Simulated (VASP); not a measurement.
# K2Pt in VASP: a series of runs, part 2 of 2

VASP 6.6.1. Earlier steps stand in the parts before.

**4. Single point, r2SCAN**

The input, POSCAR:

```
K2Pt
1.0
    0.0000000000      3.7814630000      3.7814630000
    3.7814630000      0.0000000000      3.7814630000
    3.7814630000      3.7814630000      0.0000000000
K Pt
2 1
Direct
    0.7427537416      0.7602807448      0.7473499193
    0.2505170261      0.2429723231      0.2640371574
    0.0013486649     -0.0006519731     -0.0022821936
```

The input, INCAR.step1:

```
ALGO = Normal
EDIFF = 1E-5
ENCUT = 550
GGA = PE
GGA_COMPAT = False
ISMEAR = -1
LASPH = True
LCHARG = False
LREAL = False
LWAVE = True
NBANDS = 21
NELM = 120
PREC = Accurate
SIGMA = 0.1
```

The input, INCAR.step2:

```
ALGO = Normal
EDIFF = 1E-6
ENCUT = 550
GGA_COMPAT = False
ISIF = 2
ISMEAR = -1
ISTART = 1
LASPH = True
LCHARG = False
LMIXTAU = True
LREAL = False
LWAVE = False
METAGGA = R2SCAN
NBANDS = 21
NELM = 120
PREC = Accurate
SIGMA = 0.1
```

The input, KPOINTS:

```
k-points
0
Gamma
  3 3 3
```

Potentials or basis: VASP PAW PBE potentials, release 64 (K_sv, Pt).

The run is started by

```bash
$ cat potpaw_PBE.64/K_sv/POTCAR potpaw_PBE.64/Pt/POTCAR > POTCAR
$ cp INCAR.step1 INCAR
$ mpirun -np 1 vasp_std > vasp.out
$ cp INCAR.step2 INCAR
$ mpirun -np 1 vasp_std > vasp.out
```

OUTCAR:

```text
EDIFF = 1E-6
   ENCUT = 550
   ISIF = 2
   ISMEAR = -1
   ISTART = 1
   LASPH = True
   LREAL = False
   METAGGA = R2SCAN
   NELM = 120
   PREC = Accurate

 ion  position               nearest neighbor table
   1  0.743  0.760  0.747-   3 3.24   3 3.27   3 3.27   3 3.32   2 3.69   2 3.75   2 3.78   2 3.79

   2  0.251  0.243  0.264-   3 3.20   3 3.28   3 3.30   3 3.32   1 3.69   1 3.75   1 3.78   1 3.79

   3  0.001  0.999  0.998-   2 3.20   1 3.24   1 3.27   1 3.27   2 3.28   2 3.30   2 3.32   1 3.32

  LATTYP: Found a face centered cubic cell.
 ALAT       =     7.5629260000

  Lattice vectors:

 A1 = (   0.0000000000,   3.7814630000,   3.7814630000)
 A2 = (   3.7814630000,   0.0000000000,   3.7814630000)
 A3 = (   3.7814630000,   3.7814630000,   0.0000000000)

Analysis of symmetry for initial positions (statically):
=====================================================================
 Subroutine PRICEL returns:
 Original cell was already a primitive cell.

 Routine SETGRP: Setting up the symmetry group for a
 face centered cubic supercell.

 Subroutine GETGRP returns: Found  1 space group operations
 (whereof  1 operations were pure point group operations)
 out of a pool of 48 trial point group operations.

The static configuration has the point symmetry C_1 .

Analysis of symmetry for dynamics (positions and initial velocities):
=====================================================================
 Subroutine PRICEL returns:
 Original cell was already a primitive cell.

 Routine SETGRP: Setting up the symmetry group for a
 face centered cubic supercell.

 Subroutine GETGRP returns: Found  1 space group operations
 (whereof  1 operations were pure point group operations)
 out of a pool of 48 trial point group operations.

The dynamic configuration has the point symmetry C_1 .

 Subroutine INISYM returns: Found  1 space group operations
 (whereof  1 operations are pure point group operations),
 and found     1 'primitive' translations

----------------------------------------------------------------------------------------

                                     Primitive cell

  volume of cell :     108.1458

  direct lattice vectors                    reciprocal lattice vectors
     0.000000000  3.781463000  3.781463000    -0.132223957  0.132223957  0.132223957
     3.781463000  0.000000000  3.781463000     0.132223957 -0.132223957  0.132223957
     3.781463000  3.781463000  0.000000000     0.132223957  0.132223957 -0.132223957

  length of vectors
     5.347796260  5.347796260  5.347796260     0.229018611  0.229018611  0.229018611

  position of ions in fractional coordinates (direct lattice)
     0.742753742  0.760280745  0.747349919
     0.250517026  0.242972323  0.264037157
     0.001348665  0.999348027  0.997717806

  ion indices of the primitive-cell ions
   primitive index   ion index
                 1           1
                 2           2
                 3           3

----------------------------------------------------------------------------------------

 KPOINTS: k-points

Automatic generation of k-mesh.
 Grid dimensions read from file:
 generate k-points for:    3    3    3

 Generating k-lattice:

  Cartesian coordinates                     Fractional coordinates (reciprocal lattice)
    -0.044074652  0.044074652  0.044074652     0.333333333  0.000000000  0.000000000
     0.044074652 -0.044074652  0.044074652     0.000000000  0.333333333  0.000000000
     0.044074652  0.044074652 -0.044074652     0.000000000  0.000000000  0.333333333

  Length of vectors
     0.076339537  0.076339537  0.076339537

  Shift w.r.t. Gamma in fractional coordinates (k-lattice)
     0.000000000  0.000000000  0.000000000

 Subroutine IBZKPT returns following result:
 ===========================================

 Found     14 irreducible k-points:

 Following reciprocal coordinates:
            Coordinates               Weight
  0.000000  0.000000  0.000000      1.000000
  0.333333  0.000000  0.000000      2.000000
  0.000000  0.333333  0.000000      2.000000
  0.000000  0.000000  0.333333      2.000000
  0.333333  0.333333  0.333333      2.000000
  0.333333  0.333333  0.000000      2.000000
  0.000000  0.333333  0.333333      2.000000
  0.333333  0.000000  0.333333      2.000000
 -0.333333  0.333333  0.000000      2.000000
  0.000000 -0.333333  0.333333      2.000000
  0.333333  0.000000 -0.333333      2.000000
  0.333333  0.333333 -0.333333      2.000000
 -0.333333  0.333333 -0.333333      2.000000
  0.333333 -0.333333 -0.333333      2.000000
   k-points           NKPTS =     14   k-points in BZ     NKDIM =     14   number of bands    NBANDS=     21
   number of dos      NEDOS =    301   number of ions     NIONS =      3
   total plane-waves  NPLWV =  74088
   dimension x,y,z NGX =    42 NGY =   42 NGZ =   42
   dimension x,y,z NGXF=    84 NGYF=   84 NGZF=   84
   ions per type =               2   1
   NGX,Y,Z   is equivalent  to a cutoff of  13.06, 13.06, 13.06 a.u.
   NGXF,Y,Z  is equivalent  to a cutoff of  26.11, 26.11, 26.11 a.u.
 SYSTEM =  unknown system
   PREC   = accura    normal or accurate (medium, high low for compatibility)
   ISTART =      1    job   : 0-new  1-cont  2-samecut
   ICHARG =      0    charge: 1-file 2-atom 10-const
   ISPIN  =      1    spin polarized calculation?
   LNONCOLLINEAR =      F non collinear calculations
   LSORBIT =      F    spin-orbit coupling
   LASPH  =      T    aspherical Exc in radial PAW
   ENCUT  =  550.0 eV  40.42 Ry    6.36 a.u.  10.23 10.23 10.23*2*pi/ulx,y,z
   NELM   =    120;   NELMIN=  2; NELMDL=  0     # of ELM steps
   EDIFF  = 0.1E-05   stopping-criterion for ELM
   LREAL  =      F    real-space projection
   EDIFFG = 0.1E-04   stopping-criterion for IOM
   NSW    =      0    number of steps for IOM
   IBRION =     -1    ionic relax: 0-MD 1-quasi-New 2-CG
   NFREE  =      0    steps in history (QN), initial steepest desc. (CG)
   ISIF   =      2    stress and relaxation
   ISYM   =      2    0-nonsym 1-usesym 2-fastsym
   POTIM  = 0.5000    time-step for ionic-motion
   TEBEG  =    0.0;   TEEND  =   0.0 temperature during run
   PSTRESS=    0.0 pullay stress
   NELECT =      28.0000    total number of electrons
   NUPDOWN=      -1.0000    fix difference up-down
   EMIN   =  10.00;   EMAX   =-10.00  energy-range for DOS
   EFERMI =   0.00;   METHOD = LEGACY
   ISMEAR =    -1;   SIGMA  =   0.10  broadening in eV -4-tet -1-fermi 0-gaus
   EFERMI_NEDOS =   21; number of points for ismear=-14 and -15
   IALGO  =     38    algorithm
   IMIX   =      4    mixing-type and parameters
     AMIX     =   0.40;   BMIX     =  1.00
     AMIX_MAG =   1.60;   BMIX_MAG =  1.00
  volume/ion in A,a.u.               =      36.05       243.27
  Fermi-wavevector in a.u.,A,eV,Ry     =   1.043416  1.971771 14.812904  1.088718
  Thomas-Fermi vector in A             =   2.178125
   LORBIT       =      0    0 simple, 1 ext, 2 COOP (PROOUT), +10 PAW based schemes
   METAGGA = R2SCAN    functional components
   LHFCALC =     F    Hartree Fock is set to
   AEXX    =    0.0000 exact exchange contribution
   IVDW    =     0    specifies the selected vdW correction
   LEPSILON=     F    determine dielectric tensor
   LRPA    =     F    only Hartree local field effects (RPA)
 non-spin polarized calculation
  energy-cutoff  :      550.00
  volume of cell :      108.15
 maximum number of plane-waves:      3173
 NGX is ok and might be reduce to    42
   NGX = 21   NGY = 21   NGZ = 21

 number of electron      28.0000001 magnetization

 Free energy of the ion-electron system (eV)
  ---------------------------------------------------
  ext. energy  EPLUGINS =         0.00000000
  ---------------------------------------------------
  free energy    TOTEN  =       -63.61821550 eV

  energy without entropy =      -63.61807357  energy(sigma->0) =      -63.61814454

 E-fermi :   1.3351     XC(G=0):  -7.9980

 val. band max:        0.2098645026   @ k =   0.0000   0.3333   0.3333
 cond. band min:       2.2636351895   @ k =   0.0000   0.3333   0.0000
 fundamental gap:      2.0537706870
 Fermi energy:         1.3351302321

 k-point     1 :       0.0000    0.0000    0.0000
  band No.  band energies     occupation
      1     -30.9269      2.00000
      2     -30.8630      2.00000
      3     -13.7599      2.00000
      4     -13.7576      2.00000
      5     -13.7518      2.00000
      6     -13.5475      2.00000
[... 325 lines left out ...]
     20       7.0857      0.00000
     21       7.2656      0.00000

------------------------ aborting loop because EDIFF is reached ----------------------------------------

  FORCE on cell =-STRESS in cart. coord.  units (eV):
  Direction    XX          YY          ZZ          XY          YZ          ZX
  --------------------------------------------------------------------------------------
  -------------------------------------------------------------------------------------
  Total       -0.0226738     -0.0110325     -0.0166119      0.0525628      0.0017394     -0.1302687
  in kB       -0.3359122     -0.1634464     -0.2461048      0.7787164      0.0257694     -1.9299276
  external PRESSURE =      -0.2484878 kB  Pullay stress =       0.0000000 kB

 VOLUME and BASIS-vectors are now :
 -----------------------------------------------------------------------------
  energy-cutoff  :      550.00
  volume of cell :      108.15
      direct lattice vectors                 reciprocal lattice vectors
     0.000000000  3.781463000  3.781463000    -0.132223957  0.132223957  0.132223957
     3.781463000  0.000000000  3.781463000     0.132223957 -0.132223957  0.132223957
     3.781463000  3.781463000  0.000000000     0.132223957  0.132223957 -0.132223957

 POSITION                                       TOTAL-FORCE (eV/Angst)
 -----------------------------------------------------------------------------------
      5.70105      5.63477      5.68367        -0.036186      0.080156     -0.024464
      1.91724      1.94577      1.86611        -0.038482     -0.106151      0.049682
      7.55183      3.77793      3.78410         0.074669      0.025994     -0.025218
 -----------------------------------------------------------------------------------
    total drift:                               -0.000782      0.000563      0.002862

  FREE ENERGIE OF THE ION-ELECTRON SYSTEM (eV)
  ---------------------------------------------------
  free  energy   TOTEN  =       -63.6182155042 eV

  energy  without entropy=      -63.6180735718  energy(sigma->0) =      -63.61814454
```

Run time: 2 min. Hardware: 1 thread of Intel Xeon (Emerald Rapids), shared host; peak memory 0.29 GiB.

Results:

```yaml
Free_energy: -63.6182 eV
Pressure: 0.0 GPa
Largest_force: 0.123 eV/Å
Band_gap_on_the_k_mesh: 2.05 eV (least direct gap 2.07 eV)
```

Forces in eV/Å, atoms in the order of the input:
```
K   -0.036  0.080 -0.024
K   -0.038 -0.106  0.050
Pt   0.075  0.026 -0.025
```

Stress tensor (GPa, compression positive):
```
-0.03  0.08 -0.19
 0.08 -0.02  0.00
-0.19  0.00 -0.02
```

Levels at points of the mesh, in eV from the valence-band top:
```csv
k point,band 11,band 12,band 13,band 14,band 15,band 16,band 17,band 18
"(0.00, 0.00, 0.00)",-0.16,-0.02,-0.02,-0.02,3.79,3.79,3.79,5.74
```

Caveat: the k points lie up to 0.48 Å⁻¹ apart; the PAW data sets were made with another functional, which shifts forces and pressure a little; spin-orbit coupling is left out, which moves the levels of the heavy elements.

**5. Single point, r2SCAN**

The input, POSCAR:

```
K2Pt
1.0
    0.0000000000      3.7814630000      3.7814630000
    3.7814630000      0.0000000000      3.7814630000
    3.7814630000      3.7814630000      0.0000000000
K Pt
2 1
Direct
    0.7437139145      0.7589193063      0.7476987144
    0.2504494935      0.2439016818      0.2621778900
    0.0011697637     -0.0005653768     -0.0019794651
```

The input, INCAR.step1:

```
SYSTEM = K2Pt
PREC = Accurate ; ENCUT = 550
ISMEAR = -1 ; SIGMA = 0.1
LREAL = .FALSE. ; LASPH = .TRUE.
NELM = 120 ; NBANDS = 21
GGA = PE ; ALGO = Normal
EDIFF = 1E-5 ; LWAVE = .TRUE.
LCHARG = .FALSE. ; GGA_COMPAT = .FALSE.
```

The input, INCAR.step2:

```
SYSTEM = K2Pt
PREC = Accurate ; ENCUT = 550
EDIFF = 1E-6 ; ISMEAR = -1
SIGMA = 0.1 ; LREAL = .FALSE.
LASPH = .TRUE. ; NELM = 120
ALGO = Normal ; ISIF = 2
LWAVE = .FALSE. ; LCHARG = .FALSE.
METAGGA = R2SCAN ; LMIXTAU = .TRUE.
NBANDS = 21 ; ISTART = 1
GGA_COMPAT = .FALSE.
```

The input, KPOINTS:

```
regular mesh
0
G
  3 3 3
  0 0 0
```

Potentials or basis: VASP PAW PBE potentials, release 64 (K_sv, Pt).

The run is started by

```bash
$ cat potpaw_PBE.64/K_sv/POTCAR potpaw_PBE.64/Pt/POTCAR > POTCAR
$ cp INCAR.step1 INCAR
$ mpirun -np 1 vasp_std > vasp.out
$ cp INCAR.step2 INCAR
$ mpirun -np 1 vasp_std > vasp.out
```

OUTCAR:

```text
SYSTEM = K2Pt
   PREC = Accurate
   ENCUT = 550
   EDIFF = 1E-6
   ISMEAR = -1
   LREAL = .FALSE.
   LASPH = .TRUE.
   NELM = 120
   ISIF = 2
   METAGGA = R2SCAN
   ISTART = 1

 ion  position               nearest neighbor table
   1  0.744  0.759  0.748-   3 3.24   3 3.27   3 3.27   3 3.32   2 3.70   2 3.75   2 3.78   2 3.78

   2  0.250  0.244  0.262-   3 3.21   3 3.28   3 3.30   3 3.31   1 3.70   1 3.75   1 3.78   1 3.78

   3  0.001  0.999  0.998-   2 3.21   1 3.24   1 3.27   1 3.27   2 3.28   2 3.30   2 3.31   1 3.32

[... 518 lines left out ...]

  FORCE on cell =-STRESS in cart. coord.  units (eV):
  Direction    XX          YY          ZZ          XY          YZ          ZX
  --------------------------------------------------------------------------------------
  -------------------------------------------------------------------------------------
  Total       -0.0245829     -0.0157562     -0.0200388      0.0452953      0.0015922     -0.1126849
  in kB       -0.3641945     -0.2334280     -0.2968747      0.6710496      0.0235890     -1.6694248
  external PRESSURE =      -0.2981658 kB  Pullay stress =       0.0000000 kB

 VOLUME and BASIS-vectors are now :
 -----------------------------------------------------------------------------
  energy-cutoff  :      550.00
  volume of cell :      108.15
      direct lattice vectors                 reciprocal lattice vectors
     0.000000000  3.781463000  3.781463000    -0.132223957  0.132223957  0.132223957
     3.781463000  0.000000000  3.781463000     0.132223957 -0.132223957  0.132223957
     3.781463000  3.781463000  0.000000000     0.132223957  0.132223957 -0.132223957

 POSITION                                       TOTAL-FORCE (eV/Angst)
 -----------------------------------------------------------------------------------
      5.69722      5.63972      5.68215        -0.031323      0.069487     -0.021607
      1.91372      1.93848      1.86937        -0.033005     -0.091632      0.042465
      7.55330      3.77840      3.78375         0.064328      0.022145     -0.020859
 -----------------------------------------------------------------------------------
    total drift:                               -0.000634     -0.000009      0.002921

  FREE ENERGIE OF THE ION-ELECTRON SYSTEM (eV)
  ---------------------------------------------------
  free  energy   TOTEN  =       -63.6198697027 eV

  energy  without entropy=      -63.6197275726  energy(sigma->0) =      -63.61979864
```

It took 98 s on 1 thread of Intel Xeon 8481C, shared host; peak memory 0.29 GiB.

Results:

| Item | Value |
| --- | --- |
| Free energy | -63.6199 eV |
| Pressure | 0.0 GPa |
| Largest force | 0.106 eV/Å |
| Band gap on the k mesh | 2.06 eV (least direct gap 2.07 eV) |

Forces on the atoms (eV/Å):
```
K   -0.031  0.069 -0.022
K   -0.033 -0.092  0.042
Pt   0.064  0.022 -0.021
```

Stress tensor (GPa, compression positive):
```
-0.04  0.07 -0.17
 0.07 -0.02  0.00
-0.17  0.00 -0.03
```

Caveat: the k points lie up to 0.48 Å⁻¹ apart; the PAW data sets were made with another functional, which shifts forces and pressure a little; spin-orbit coupling is left out, which moves the levels of the heavy elements.

**6. The runs side by side**

| cell | gap on the mesh (eV) | pressure (GPa) | largest force (eV/Å) |
| --- | --- | --- | --- |
| as given, atomic positions A | 2.08 | 0.0 | - |
| as given, atomic positions B | 2.06 | 0.0 | 0.09 |
| as given, atomic positions C | 2.05 | 0.0 | 0.12 |
| as given, atomic positions D | 2.06 | 0.0 | 0.11 |

Alike in all rows: task single point; level r2SCAN; potentials or basis VASP PAW PBE potentials, release 64 (K_sv, Pt); no spin polarisation; k mesh 3 × 3 × 3; cutoff (eV) 550; smearing fermi-dirac 0.1 eV.

Caveats: all runs use coarse meshes; the PAW data sets were made with another functional, which shifts forces and pressure a little; spin-orbit coupling is left out, which moves the levels of the heavy elements; an odd mesh through Γ misses points on the zone boundary, where band edges can lie (at least some runs).

Absolute energies hang on the potentials; compare differences alone.
